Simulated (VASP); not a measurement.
# YTl (P4mm) in VASP: a series of runs

The runs below take YTl through single point, with PBEsol.

All numbers are computed with VASP 6.6.1; they aren't measurements. Logs are shortened: lines on timing, memory, paths and dates and some standing lists are left out, and cuts for length are marked.

### Step 1. The cell of the first run

The structure is tetragonal, space group P4mm (No. 99). Conventional cell: a = 3.751 Å, b = 3.751 Å, c = 3.751 Å, α = 90.00°, β = 90.00°, γ = 90.00°. Y (site symmetry 4mm) has 8 Tl at 3.19 to 3.31 Å and 6 Y at 3.75 Å within 4.2 Å. Within 4.2 Å of Tl (site symmetry 4mm) lie 8 Y at 3.19 to 3.31 Å and 6 Tl at 3.75 Å.

### Step 2. Single point, PBEsol

INCAR reads:

```
PREC = Accurate
ENCUT = 520
EDIFF = 1E-6
ISMEAR = 0
SIGMA = 0.15
LREAL = False
LASPH = True
NELM = 60
ALGO = Fast
ISIF = 2
LWAVE = False
LCHARG = False
GGA = PS
NBANDS = 19
```

KPOINTS reads:

```
Automatic mesh
0
Gamma
  12 12 12
```

POSCAR reads:

```
YTl
1.0
    3.7510000000      0.0000000000      0.0000000000
    0.0000000000      3.7510000000      0.0000000000
    0.0000000000      0.0000000000      3.7510000000
Y Tl
1 1
Direct
    0.5000000000      0.5000000000      0.5000000000
    0.0266595575      0.0000000000      0.0000000000
```

Potentials or basis: VASP PAW PBE potentials, release 64 (Y_sv, Tl_d).

On the command line:

```bash
> cat potpaw_PBE.64/Y_sv/POTCAR potpaw_PBE.64/Tl_d/POTCAR > POTCAR
> mpirun -np 1 vasp_std > vasp.out
```

OUTCAR:

```text
PREC = Accurate
   ENCUT = 520
   EDIFF = 1E-6
   ISMEAR = 0
   LREAL = False
   LASPH = True
   NELM = 60
   ISIF = 2
   GGA = PS

 ion  position               nearest neighbor table
   1  0.500  0.500  0.500-   2 3.19   2 3.19   2 3.19   2 3.19   2 3.31   2 3.31   2 3.31   2 3.31

   2  0.027  0.000  0.000-   1 3.19   1 3.19   1 3.19   1 3.19   1 3.31   1 3.31   1 3.31   1 3.31

  LATTYP: Found a simple cubic cell.
 ALAT       =     3.7510000000

  Lattice vectors:

 A1 = (   3.7510000000,   0.0000000000,   0.0000000000)
 A2 = (   0.0000000000,   3.7510000000,   0.0000000000)
 A3 = (   0.0000000000,   0.0000000000,   3.7510000000)

Analysis of symmetry for initial positions (statically):
=====================================================================
 Subroutine PRICEL returns:
 Original cell was already a primitive cell.

 Routine SETGRP: Setting up the symmetry group for a
 simple cubic supercell.

 Subroutine GETGRP returns: Found  8 space group operations
 (whereof  8 operations were pure point group operations)
 out of a pool of 48 trial point group operations.

The static configuration has the point symmetry C_4v.

Analysis of symmetry for dynamics (positions and initial velocities):
=====================================================================
 Subroutine PRICEL returns:
 Original cell was already a primitive cell.

 Routine SETGRP: Setting up the symmetry group for a
 simple cubic supercell.

 Subroutine GETGRP returns: Found  8 space group operations
 (whereof  8 operations were pure point group operations)
 out of a pool of 48 trial point group operations.

The dynamic configuration has the point symmetry C_4v.

 Subroutine INISYM returns: Found  8 space group operations
 (whereof  8 operations are pure point group operations),
 and found     1 'primitive' translations

----------------------------------------------------------------------------------------

                                     Primitive cell

  volume of cell :      52.7766

  direct lattice vectors                    reciprocal lattice vectors
     3.751000000  0.000000000  0.000000000     0.266595575  0.000000000  0.000000000
     0.000000000  3.751000000  0.000000000     0.000000000  0.266595575  0.000000000
     0.000000000  0.000000000  3.751000000     0.000000000  0.000000000  0.266595575

  length of vectors
     3.751000000  3.751000000  3.751000000     0.266595575  0.266595575  0.266595575

  position of ions in fractional coordinates (direct lattice)
     0.500000000  0.500000000  0.500000000
     0.026659557  0.000000000  0.000000000

  ion indices of the primitive-cell ions
   primitive index   ion index
                 1           1
                 2           2

----------------------------------------------------------------------------------------

 KPOINTS: Automatic mesh

Automatic generation of k-mesh.
 Grid dimensions read from file:
 generate k-points for:   12   12   12

 Generating k-lattice:

  Cartesian coordinates                     Fractional coordinates (reciprocal lattice)
     0.022216298  0.000000000  0.000000000     0.083333333  0.000000000  0.000000000
     0.000000000  0.022216298  0.000000000     0.000000000  0.083333333  0.000000000
     0.000000000  0.000000000  0.022216298     0.000000000  0.000000000  0.083333333

  Length of vectors
     0.022216298  0.022216298  0.022216298

  Shift w.r.t. Gamma in fractional coordinates (k-lattice)
     0.000000000  0.000000000  0.000000000

 Subroutine IBZKPT returns following result:
 ===========================================

 Found    196 irreducible k-points:

 Following reciprocal coordinates:
            Coordinates               Weight
  0.000000  0.000000  0.000000      1.000000
  0.083333  0.000000  0.000000      2.000000
  0.000000  0.083333  0.000000      4.000000
  0.166667  0.000000  0.000000      2.000000
  0.000000  0.166667  0.000000      4.000000
  0.250000  0.000000  0.000000      2.000000
[... 16 lines left out ...]
  0.000000  0.333333  0.083333      8.000000
  0.083333  0.000000  0.333333      8.000000
 [... further k-points ...]
   k-points           NKPTS =    196   k-points in BZ     NKDIM =    196   number of bands    NBANDS=     19
   number of dos      NEDOS =    301   number of ions     NIONS =      2
   total plane-waves  NPLWV =  21952
   dimension x,y,z NGX =    28 NGY =   28 NGZ =   28
   dimension x,y,z NGXF=    56 NGYF=   56 NGZF=   56
   ions per type =               1   1
   NGX,Y,Z   is equivalent  to a cutoff of  12.41, 12.41, 12.41 a.u.
   NGXF,Y,Z  is equivalent  to a cutoff of  24.82, 24.82, 24.82 a.u.
 SYSTEM =  unknown system
   PREC   = accura    normal or accurate (medium, high low for compatibility)
   ISTART =      0    job   : 0-new  1-cont  2-samecut
   ICHARG =      2    charge: 1-file 2-atom 10-const
   ISPIN  =      1    spin polarized calculation?
   LNONCOLLINEAR =      F non collinear calculations
   LSORBIT =      F    spin-orbit coupling
   LASPH  =      T    aspherical Exc in radial PAW
   ENCUT  =  520.0 eV  38.22 Ry    6.18 a.u.   6.97  6.97  6.97*2*pi/ulx,y,z
   NELM   =     60;   NELMIN=  2; NELMDL= -5     # of ELM steps
   EDIFF  = 0.1E-05   stopping-criterion for ELM
   LREAL  =      F    real-space projection
   EDIFFG = 0.1E-04   stopping-criterion for IOM
   NSW    =      0    number of steps for IOM
   IBRION =     -1    ionic relax: 0-MD 1-quasi-New 2-CG
   NFREE  =      0    steps in history (QN), initial steepest desc. (CG)
   ISIF   =      2    stress and relaxation
   ISYM   =      2    0-nonsym 1-usesym 2-fastsym
   POTIM  = 0.5000    time-step for ionic-motion
   TEBEG  =    0.0;   TEEND  =   0.0 temperature during run
   PSTRESS=    0.0 pullay stress
   NELECT =      24.0000    total number of electrons
   NUPDOWN=      -1.0000    fix difference up-down
   EMIN   =  10.00;   EMAX   =-10.00  energy-range for DOS
   EFERMI =   0.00;   METHOD = LEGACY
   ISMEAR =     0;   SIGMA  =   0.15  broadening in eV -4-tet -1-fermi 0-gaus
   EFERMI_NEDOS =   21; number of points for ismear=-14 and -15
   IALGO  =     68    algorithm
   IMIX   =      4    mixing-type and parameters
     AMIX     =   0.40;   BMIX     =  1.00
     AMIX_MAG =   1.60;   BMIX_MAG =  1.00
  volume/ion in A,a.u.               =      26.39       178.08
  Fermi-wavevector in a.u.,A,eV,Ry     =   1.258920  2.379014 21.563600  1.584880
  Thomas-Fermi vector in A             =   2.392506
   LORBIT       =      0    0 simple, 1 ext, 2 COOP (PROOUT), +10 PAW based schemes
   GGA     = PS    functional components
   LHFCALC =     F    Hartree Fock is set to
   AEXX    =    0.0000 exact exchange contribution
   IVDW    =     0    specifies the selected vdW correction
   LEPSILON=     F    determine dielectric tensor
   LRPA    =     F    only Hartree local field effects (RPA)
 non-spin polarized calculation
 RMM-DIIS sequential band-by-band and
 Gauss-broadening in eV      SIGMA  =   0.15
  energy-cutoff  :      520.00
  volume of cell :       52.78
 maximum number of plane-waves:      1452
 NGX is ok and might be reduce to    28
   NGX = 13   NGY = 13   NGZ = 13

 number of electron      24.0000004 magnetization

 Free energy of the ion-electron system (eV)
  ---------------------------------------------------
  ext. energy  EPLUGINS =         0.00000000
  ---------------------------------------------------
  free energy    TOTEN  =       -10.36860371 eV

  energy without entropy =      -10.35198156  energy(sigma->0) =      -10.36029263

 E-fermi :   5.9635     XC(G=0): -10.6213

 val. band max:        5.9591699471   @ k =   0.4167   0.0000   0.0000
 cond. band min:       5.9689668221   @ k =   0.5000   0.0000   0.0000
 fundamental gap:      0.0097968750
 Fermi energy:         5.9634732015

 k-point     1 :       0.0000    0.0000    0.0000
  band No.  band energies     occupation
      1     -36.9933      2.00000
      2     -16.9313      2.00000
      3     -16.9313      2.00000
      4     -16.9311      2.00000
      5      -5.7188      2.00000
      6      -5.7161      2.00000
[... 11 lines left out ...]
     18       9.5235      0.00000
     19      11.5098      0.00000

 k-point     2 :       0.0833    0.0000    0.0000
  band No.  band energies     occupation
      1     -36.9924      2.00000
      2     -16.9469      2.00000
      3     -16.9303      2.00000
      4     -16.9303      2.00000
      5      -5.7159      2.00000
      6      -5.6971      2.00000
[... 11 lines left out ...]
     18      10.1436      0.00000
     19      12.1301      0.00000

 k-point     3 :       0.0000    0.0833    0.0000
  band No.  band energies     occupation
      1     -36.9924      2.00000
      2     -16.9471      2.00000
      3     -16.9303      2.00000
      4     -16.9301      2.00000
      5      -5.7141      2.00000
      6      -5.6989      2.00000
[... 11 lines left out ...]
     18      10.1573      0.00000
     19      12.1198      0.00000

 k-point     4 :       0.1667    0.0000    0.0000
  band No.  band energies     occupation
      1     -36.9900      2.00000
      2     -16.9897      2.00000
      3     -16.9276      2.00000
      4     -16.9276      2.00000
      5      -5.7079      2.00000
      6      -5.6454      2.00000
[... 11 lines left out ...]
     18      11.0208      0.00000
     19      13.1070      0.00000

 k-point     5 :       0.0000    0.1667    0.0000
  band No.  band energies     occupation
      1     -36.9900      2.00000
      2     -16.9901      2.00000
      3     -16.9276      2.00000
      4     -16.9273      2.00000
      5      -5.7063      2.00000
      6      -5.6469      2.00000
[... 11 lines left out ...]
     18      11.0379      0.00000
     19      13.0865      0.00000

 k-point     6 :       0.2500    0.0000    0.0000
  band No.  band energies     occupation
      1     -36.9867      2.00000
      2     -17.0474      2.00000
      3     -16.9238      2.00000
      4     -16.9238      2.00000
      5      -5.6969      2.00000
      6      -5.5756      2.00000
[... 11 lines left out ...]
     18      11.9721      0.00000
     19      13.7472      0.00000

 k-point     7 :       0.0000    0.2500    0.0000
  band No.  band energies     occupation
      1     -36.9867      2.00000
      2     -17.0479      2.00000
      3     -16.9239      2.00000
      4     -16.9235      2.00000
      5      -5.6957      2.00000
      6      -5.5767      2.00000
[... 11 lines left out ...]
     18      11.9945      0.00000
     19      13.7257      0.00000

 k-point     8 :       0.3333    0.0000    0.0000
  band No.  band energies     occupation
      1     -36.9834      2.00000
      2     -17.1042      2.00000
      3     -16.9201      2.00000
      4     -16.9201      2.00000
      5      -5.6859      2.00000
      6      -5.5127      2.00000
[... 256 lines left out ...]
 k-point    20 :       0.0000    0.2500    0.0833
  band No.  band energies     occupation
      1     -36.9858      2.00000
      2     -17.0461      2.00000
      3     -16.9386      2.00000
      4     -16.9222      2.00000
      5      -5.6825      2.00000
      6      -5.5690      2.00000
[... 11 lines left out ...]
     18      12.1383      0.00000
     19      14.4824      0.00000

 k-point    21 :       0.0833    0.0000    0.2500
  band No.  band energies     occupation
      1     -36.9858      2.00000
      2     -17.0461      2.00000
      3     -16.9382      2.00000
      4     -16.9226      2.00000
      5      -5.6827      2.00000
      6      -5.5688      2.00000
[... 11 lines left out ...]
     18      12.1567      0.00000
     19      14.4164      0.00000

 k-point    22 :       0.3333    0.0833    0.0000
  band No.  band energies     occupation
      1     -36.9825      2.00000
      2     -17.1018      2.00000
      3     -16.9344      2.00000
      4     -16.9186      2.00000
      5      -5.6733      2.00000
      6      -5.5250      2.00000
[... 11 lines left out ...]
     18      13.0741      0.00000
     19      14.0780      0.00000

 k-point    23 :       0.0000    0.3333    0.0833
  band No.  band energies     occupation
      1     -36.9825      2.00000
      2     -17.1026      2.00000
      3     -16.9344      2.00000
      4     -16.9182      2.00000
      5      -5.6723      2.00000
      6      -5.5282      2.00000
[... 11 lines left out ...]
     18      13.0208      0.00000
     19      14.1086      0.00000

 k-point    24 :       0.0833    0.0000    0.3333
  band No.  band energies     occupation
      1     -36.9825      2.00000
      2     -17.1026      2.00000
      3     -16.9339      2.00000
      4     -16.9187      2.00000
      5      -5.6725      2.00000
      6      -5.5259      2.00000
[... 11 lines left out ...]
     18      13.0995      0.00000
     19      14.0452      0.00000

 [... further k-points ...]

------------------------ aborting loop because EDIFF is reached ----------------------------------------

  FORCE on cell =-STRESS in cart. coord.  units (eV):
  Direction    XX          YY          ZZ          XY          YZ          ZX
  --------------------------------------------------------------------------------------
  -------------------------------------------------------------------------------------
  Total       -0.2428000     -0.2070784     -0.2070784      0.0000000      0.0000000      0.0000000
  in kB       -7.3708599     -6.2864319     -6.2864319      0.0000000      0.0000000      0.0000000
  external PRESSURE =      -6.6479079 kB  Pullay stress =       0.0000000 kB

 VOLUME and BASIS-vectors are now :
 -----------------------------------------------------------------------------
  energy-cutoff  :      520.00
  volume of cell :       52.78
      direct lattice vectors                 reciprocal lattice vectors
     3.751000000  0.000000000  0.000000000     0.266595575  0.000000000  0.000000000
     0.000000000  3.751000000  0.000000000     0.000000000  0.266595575  0.000000000
     0.000000000  0.000000000  3.751000000     0.000000000  0.000000000  0.266595575

 POSITION                                       TOTAL-FORCE (eV/Angst)
 -----------------------------------------------------------------------------------
      1.87550      1.87550      1.87550         0.228380      0.000000      0.000000
      0.10000      0.00000      0.00000        -0.228380      0.000000     -0.000000
 -----------------------------------------------------------------------------------
    total drift:                               -0.000060      0.000000      0.000000

  FREE ENERGIE OF THE ION-ELECTRON SYSTEM (eV)
  ---------------------------------------------------
  free  energy   TOTEN  =       -10.3686037139 eV

  energy  without entropy=      -10.3519815558  energy(sigma->0) =      -10.36029263
```

It took 3.1 min on 1 thread of Oxide Virtual Turin-like, shared host; peak memory 0.31 GiB.

Results:

| Item | Value |
| --- | --- |
| Free energy | -10.3686 eV |
| Pressure | -0.7 GPa |
| Largest force | 0.228 eV/Å |
| Band gap on the k mesh | zero (band 12 reaches 6.12 eV, above the bottom of band 13 at 3.48 eV) |

Forces in eV/Å, atoms in the order of the input:
```
Y    0.228  0.000  0.000
Tl  -0.228  0.000  0.000
```

Levels at points of the mesh, in eV from the Fermi level:
```csv
k point,band 9,band 10,band 11,band 12,band 13,band 14,band 15,band 16
"(0.00, 0.00, 0.00)",-11.43,-9.05,-0.16,-0.13,3.06,3.06,3.16,3.53
"(0.50, 0.00, 0.00)",-11.40,-6.90,-4.15,0.01,0.61,0.61,3.41,4.52
"(0.00, 0.50, 0.00)",-11.40,-6.89,-4.16,0.01,0.60,0.63,3.42,4.50
"(0.50, 0.50, 0.00)",-11.21,-6.37,-1.47,-1.46,-0.09,2.36,2.39,4.20
"(0.00, 0.50, 0.50)",-11.21,-6.38,-1.45,-1.45,-0.11,2.38,2.38,4.16
"(0.50, 0.50, 0.50)",-11.20,-4.37,-2.52,-2.52,-2.48,4.24,4.24,4.26
```

Caveat: the cell differs from its parent crystal (all Tl atoms moved -0.100 Å, as atom 2 towards its neighbour atom 2 (Tl) at 3.751 Å); the PAW data sets were made with another functional, which shifts forces and pressure a little; spin-orbit coupling is left out, which moves the levels of the heavy elements.

### Step 3. Single point, PBEsol

Changes to INCAR since step 2:

```diff
@@ -7,3 +7,3 @@
 LASPH = True
-NELM = 60
+NELM = 80
 ALGO = Fast
```

KPOINTS is that of step 2.

Changes to POSCAR since step 2:

```diff
@@ -9,2 +9,2 @@
     0.5000000000      0.5000000000      0.5000000000
-    0.0266595575      0.0000000000      0.0000000000
+   -0.0199946681      0.0000000000      0.0000000000
```

Potentials or basis: VASP PAW PBE potentials, release 64 (Y_sv, Tl_d).

On the command line:

```bash
> cat potpaw_PBE.64/Y_sv/POTCAR potpaw_PBE.64/Tl_d/POTCAR > POTCAR
> mpirun -np 1 vasp_std > vasp.out
```

Wall time 2.9 min (1 thread of Oxide Virtual Turin-like, shared host); peak memory 0.31 GiB.

It converged, with:

* Free energy: -10.3736 eV
* Pressure: -0.7 GPa
* Largest force: 0.170 eV/Å
* Band gap on the k mesh: zero (band 12 reaches 6.12 eV, above the bottom of band 13 at 3.46 eV)

Forces on the atoms (eV/Å):
```
Y   -0.170  0.000  0.000
Tl   0.170  0.000  0.000
```

Levels at points of the mesh, in eV from the Fermi level:
| k point | band 8 | band 9 | band 10 | band 11 | band 12 | band 13 | band 14 | band 15 | band 16 | band 17 |
| --- | --- | --- | --- | --- | --- | --- | --- | --- | --- | --- |
| (0.00, 0.00, 0.00) | -11.43 | -11.43 | -9.05 | -0.15 | -0.13 | 3.07 | 3.07 | 3.13 | 3.53 | 3.55 |
| (0.50, 0.00, 0.00) | -11.41 | -11.40 | -6.89 | -4.15 | 0.00 | 0.61 | 0.61 | 3.41 | 4.51 | 7.12 |
| (0.00, 0.50, 0.00) | -11.41 | -11.40 | -6.89 | -4.16 | 0.01 | 0.60 | 0.62 | 3.42 | 4.51 | 7.09 |
| (0.50, 0.50, 0.00) | -11.54 | -11.20 | -6.37 | -1.46 | -1.46 | -0.09 | 2.37 | 2.39 | 4.20 | 4.61 |
| (0.00, 0.50, 0.50) | -11.54 | -11.20 | -6.38 | -1.45 | -1.45 | -0.11 | 2.38 | 2.38 | 4.18 | 4.61 |
| (0.50, 0.50, 0.50) | -11.20 | -11.20 | -4.35 | -2.52 | -2.52 | -2.50 | 4.25 | 4.25 | 4.27 | 4.74 |

Caveat: the cell differs from its parent crystal (all Tl atoms moved +0.075 Å, as atom 2 towards its neighbour atom 2 (Tl) at 3.751 Å); the PAW data sets were made with another functional, which shifts forces and pressure a little; spin-orbit coupling is left out, which moves the levels of the heavy elements.

(Continued in part 2 of 2.)
